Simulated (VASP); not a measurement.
# KLuS2 (R-3m) in VASP: a series of runs, part 2 of 2

VASP 6.6.1. The steps go on from the part before.

## (3) Single point, r2SCAN

File POSCAR:

```
KLuS2
1.0
    1.9758747500      1.1407718200      7.3014724500
   -1.9758747500      1.1407718200      7.3014724500
    0.0000000000     -2.2815436400      7.3014724500
K Lu S
1 1 2
Direct
    0.0000000000      0.0000000000      0.0000000000
    0.5000000000      0.5000000000      0.5000000000
    0.2330945900      0.2330945900      0.2330945900
    0.7669054100      0.7669054100      0.7669054100
```

File INCAR.step1:

```
ALGO     = Normal         # electronic algorithm
EDIFF    = 1E-4           # SCF threshold, eV
ENCUT    = 520            # plane-wave cutoff, eV
GGA      = PE             # functional
ISMEAR   = -1             # smearing method
LASPH    = True           # aspherical terms in the spheres
LCHARG   = False          # write CHGCAR
LREAL    = False          # projectors in reciprocal space
LWAVE    = True           # write WAVECAR
NBANDS   = 31             # bands
NELM     = 60             # most SCF steps
PREC     = Accurate       # precision mode
SIGMA    = 0.02           # smearing width, eV
```

File INCAR.step2:

```
ALGO     = Normal         # electronic algorithm
EDIFF    = 1E-6           # SCF threshold, eV
ENCUT    = 520            # plane-wave cutoff, eV
ISIF     = 2              # what is computed and relaxed
ISMEAR   = -1             # smearing method
ISTART   = 1            
LASPH    = True           # aspherical terms in the spheres
LCHARG   = False          # write CHGCAR
LMIXTAU  = True         
LREAL    = False          # projectors in reciprocal space
LWAVE    = False          # write WAVECAR
METAGGA  = R2SCAN         # meta-GGA
NBANDS   = 31             # bands
NELM     = 60             # most SCF steps
PREC     = Accurate       # precision mode
SIGMA    = 0.02           # smearing width, eV
```

File KPOINTS:

```
k-points
0
Gamma
  8 8 8
```

Potentials or basis: VASP PAW PBE potentials, release 64 (K_sv, Lu, S).

Run with:

```sh
> cat potpaw_PBE.64/K_sv/POTCAR potpaw_PBE.64/Lu/POTCAR potpaw_PBE.64/S/POTCAR > POTCAR
> cp INCAR.step1 INCAR
> mpirun -np 1 vasp_std > vasp.out
> cp INCAR.step2 INCAR
> mpirun -np 1 vasp_std > vasp.out
```

OUTCAR:

```text
EDIFF = 1E-6
   ENCUT = 520
   ISIF = 2
   ISMEAR = -1
   ISTART = 1
   LASPH = True
   LREAL = False
   METAGGA = R2SCAN
   NELM = 60
   PREC = Accurate

 ion  position               nearest neighbor table
   1  0.000  0.000  0.000-   4 3.17   4 3.17   3 3.17   3 3.17   4 3.17   3 3.17
   2  0.500  0.500  0.500-   3 2.71   3 2.71   4 2.71   4 2.71   3 2.71   4 2.71
   3  0.233  0.233  0.233-   2 2.71   2 2.71   2 2.71   1 3.17   1 3.17   1 3.17
   4  0.767  0.767  0.767-   2 2.71   2 2.71   2 2.71   1 3.17   1 3.17   1 3.17

  LATTYP: Found a trigonal (rhomboedric) cell.
 ALAT       =     7.6496366784
 COS(alpha) =     0.8665657860

  Lattice vectors:

 A1 = (   1.9758747500,   1.1407718200,   7.3014724500)
 A2 = (  -1.9758747500,   1.1407718200,   7.3014724500)
 A3 = (   0.0000000000,  -2.2815436400,   7.3014724500)

Analysis of symmetry for initial positions (statically):
=====================================================================
 Subroutine PRICEL returns:
 Original cell was already a primitive cell.

 Routine SETGRP: Setting up the symmetry group for a
 trigonal (rhombohedral) supercell.

 Subroutine GETGRP returns: Found 12 space group operations
 (whereof 12 operations were pure point group operations)
 out of a pool of 12 trial point group operations.

The static configuration has the point symmetry D_3d.

Analysis of symmetry for dynamics (positions and initial velocities):
=====================================================================
 Subroutine PRICEL returns:
 Original cell was already a primitive cell.

 Routine SETGRP: Setting up the symmetry group for a
 trigonal (rhombohedral) supercell.

 Subroutine GETGRP returns: Found 12 space group operations
 (whereof 12 operations were pure point group operations)
[... 121 lines left out ...]
   ISMEAR =    -1;   SIGMA  =   0.02  broadening in eV -4-tet -1-fermi 0-gaus
   EFERMI_NEDOS =   21; number of points for ismear=-14 and -15
   IALGO  =     38    algorithm
   IMIX   =      4    mixing-type and parameters
     AMIX     =   0.40;   BMIX     =  1.00
     AMIX_MAG =   1.60;   BMIX_MAG =  1.00
  volume/ion in A,a.u.               =      24.69       166.59
  Fermi-wavevector in a.u.,A,eV,Ry     =   1.269076  2.398205 21.912900  1.610553
  Thomas-Fermi vector in A             =   2.402136
   LORBIT       =      0    0 simple, 1 ext, 2 COOP (PROOUT), +10 PAW based schemes
   METAGGA = R2SCAN    functional components
   LHFCALC =     F    Hartree Fock is set to
   AEXX    =    0.0000 exact exchange contribution
   IVDW    =     0    specifies the selected vdW correction
   LEPSILON=     F    determine dielectric tensor
   LRPA    =     F    only Hartree local field effects (RPA)
 non-spin polarized calculation
  energy-cutoff  :      520.00
  volume of cell :       98.75
 maximum number of plane-waves:      2698
 NGX is ok and might be reduce to    60
   NGX = 29   NGY = 29   NGZ = 29

 number of electron      46.0000005 magnetization

 Free energy of the ion-electron system (eV)
  ---------------------------------------------------
  ext. energy  EPLUGINS =         0.00000000
  ---------------------------------------------------
  free energy    TOTEN  =       -68.64557299 eV

  energy without entropy =      -68.64557299  energy(sigma->0) =      -68.64557299

 E-fermi :   1.9169     XC(G=0):  -9.8477

 val. band max:        1.4822207376   @ k =   0.0000   0.0000   0.0000
 cond. band min:       4.1910675046   @ k =   0.5000   0.5000   0.0000
 fundamental gap:      2.7088467670
 Fermi energy:         1.9169474022

 k-point     1 :       0.0000    0.0000    0.0000
  band No.  band energies     occupation
      1     -55.0795      2.00000
      2     -28.8230      2.00000
      3     -25.1486      2.00000
      4     -25.0334      2.00000
      5     -25.0334      2.00000
      6     -11.7567      2.00000
[... 805 lines left out ...]
     30       8.2969      0.00000
     31       9.0956      0.00000

 [... further k-points ...]

------------------------ aborting loop because EDIFF is reached ----------------------------------------

  FORCE on cell =-STRESS in cart. coord.  units (eV):
  Direction    XX          YY          ZZ          XY          YZ          ZX
  --------------------------------------------------------------------------------------
  -------------------------------------------------------------------------------------
  Total        0.1375970      0.1375970      0.1024224      0.0000000      0.0000000      0.0000000
  in kB        2.2325413      2.2325413      1.6618269      0.0000000      0.0000000      0.0000000
  external PRESSURE =       2.0423032 kB  Pullay stress =       0.0000000 kB

 VOLUME and BASIS-vectors are now :
 -----------------------------------------------------------------------------
  energy-cutoff  :      520.00
  volume of cell :       98.75
      direct lattice vectors                 reciprocal lattice vectors
     1.975874750  1.140771820  7.301472450     0.253052477  0.146099916  0.045652892
    -1.975874750  1.140771820  7.301472450    -0.253052477  0.146099916  0.045652892
     0.000000000 -2.281543640  7.301472450     0.000000000 -0.292199831  0.045652892

 POSITION                                       TOTAL-FORCE (eV/Angst)
 -----------------------------------------------------------------------------------
      0.00000      0.00000      0.00000        -0.000000     -0.000000      0.000000
      0.00000      0.00000     10.95221         0.000000     -0.000000      0.000000
      0.00000      0.00000      5.10580        -0.000000     -0.000000      0.033286
      0.00000      0.00000     16.79862        -0.000000      0.000000     -0.033286
 -----------------------------------------------------------------------------------
    total drift:                                0.000000      0.000000     -0.000000

  FREE ENERGIE OF THE ION-ELECTRON SYSTEM (eV)
  ---------------------------------------------------
  free  energy   TOTEN  =       -68.6455729892 eV

  energy  without entropy=      -68.6455729892  energy(sigma->0) =      -68.64557299
```

Wall time 23 min (1 thread of Intel Xeon 6975P-C (Granite Rapids), shared host); peak memory 0.7 GiB.

Results:

| Item | Value |
| --- | --- |
| Free energy | -68.6456 eV |
| Pressure | 0.2 GPa |
| Largest force | 0.033 eV/Å |
| Band gap on the k mesh | 2.71 eV (least direct gap 3.58 eV) |

Forces on the atoms (eV/Å):
```
K    0.000  0.000  0.000
Lu   0.000  0.000  0.000
S    0.000  0.000  0.033
S    0.000  0.000 -0.033
```

Levels at points of the mesh, in eV from the valence-band top:
```tsv
k point	band 19	band 20	band 21	band 22	band 23	band 24	band 25	band 26	band 27	band 28
(0.00, 0.00, 0.00)	-1.75	-1.75	-0.32	0.00	0.00	4.12	4.18	4.18	4.38	6.14
(0.50, 0.00, 0.00)	-2.48	-1.56	-1.53	-1.26	-0.95	3.18	5.27	5.84	6.27	7.29
(0.50, 0.50, 0.00)	-2.35	-1.64	-1.60	-0.92	-0.87	2.71	5.50	5.93	6.20	6.70
(0.50, 0.50, 0.50)	-1.71	-1.71	-1.12	-0.10	-0.10	4.25	4.25	4.32	5.20	6.13
```

Caveat: the PAW data sets were made with another functional, which shifts forces and pressure a little; spin-orbit coupling is left out, which moves the levels of the heavy elements.

## (4) Single point, r2SCAN

File POSCAR:

```
KLuS2
1.0
    1.9758747510      1.1407718194      7.3014724500
   -1.9758747510      1.1407718194      7.3014724500
    0.0000000000     -2.2815436388      7.3014724500
K Lu S
1 1 2
Direct
    0.0000000000      0.0000000000      0.0000000000
    0.5000000000      0.5000000000      0.5000000000
    0.2330945900      0.2330945900      0.2330945900
    0.7669054100      0.7669054100      0.7669054100
```

File INCAR.step1:

```
SYSTEM = KLuS2
  PREC = Accurate
  ENCUT = 520
  ISMEAR = -1
  SIGMA = 0.02
  LREAL = .FALSE.
  LASPH = .TRUE.
  NELM = 60
  NBANDS = 31
  GGA = PE
  ALGO = Normal
  EDIFF = 1E-4
  LWAVE = .TRUE.
  LCHARG = .FALSE.
```

File INCAR.step2:

```
SYSTEM = KLuS2
  PREC = Accurate
  ENCUT = 520
  EDIFF = 1E-6
  ISMEAR = -1
  SIGMA = 0.02
  LREAL = .FALSE.
  LASPH = .TRUE.
  NELM = 60
  ALGO = Normal
  ISIF = 2
  LWAVE = .FALSE.
  LCHARG = .FALSE.
  METAGGA = R2SCAN
  LMIXTAU = .TRUE.
  NBANDS = 31
  ISTART = 1
```

File KPOINTS:

```
regular mesh
0
G
  8 8 8
  0 0 0
```

Run with:

```sh
> cat potpaw_PBE.64/K_sv/POTCAR potpaw_PBE.64/Lu/POTCAR potpaw_PBE.64/S/POTCAR > POTCAR
> cp INCAR.step1 INCAR
> mpirun -np 1 vasp_std > vasp.out
> cp INCAR.step2 INCAR
> mpirun -np 1 vasp_std > vasp.out
```

Wall time 23 min (1 thread of Intel Xeon 6975P-C (Granite Rapids), shared host); peak memory 0.69 GiB.

The run converged. Its results:

```
Free energy            : -68.6456 eV
Pressure               : 0.2 GPa
Largest force          : 0.033 eV/Å
Band gap on the k mesh : 2.71 eV (least direct gap 3.58 eV)
```

Forces in eV/Å, atoms in the order of the input:
```
K    0.000  0.000  0.000
Lu   0.000  0.000  0.000
S    0.000  0.000  0.033
S    0.000  0.000 -0.033
```

Levels at points of the mesh, in eV from the valence-band top:
| k point | band 20 | band 21 | band 22 | band 23 | band 24 | band 25 | band 26 | band 27 |
| --- | --- | --- | --- | --- | --- | --- | --- | --- |
| (0.00, 0.00, 0.00) | -1.75 | -0.32 | 0.00 | 0.00 | 4.12 | 4.18 | 4.18 | 4.38 |
| (0.50, 0.00, 0.00) | -1.56 | -1.53 | -1.26 | -0.95 | 3.18 | 5.27 | 5.84 | 6.27 |
| (0.50, 0.50, 0.00) | -1.64 | -1.60 | -0.92 | -0.87 | 2.71 | 5.50 | 5.93 | 6.20 |
| (0.50, 0.50, 0.50) | -1.71 | -1.12 | -0.10 | -0.10 | 4.25 | 4.25 | 4.32 | 5.20 |

Caveat: the PAW data sets were made with another functional, which shifts forces and pressure a little; spin-orbit coupling is left out, which moves the levels of the heavy elements. A k mesh can miss the band edges.
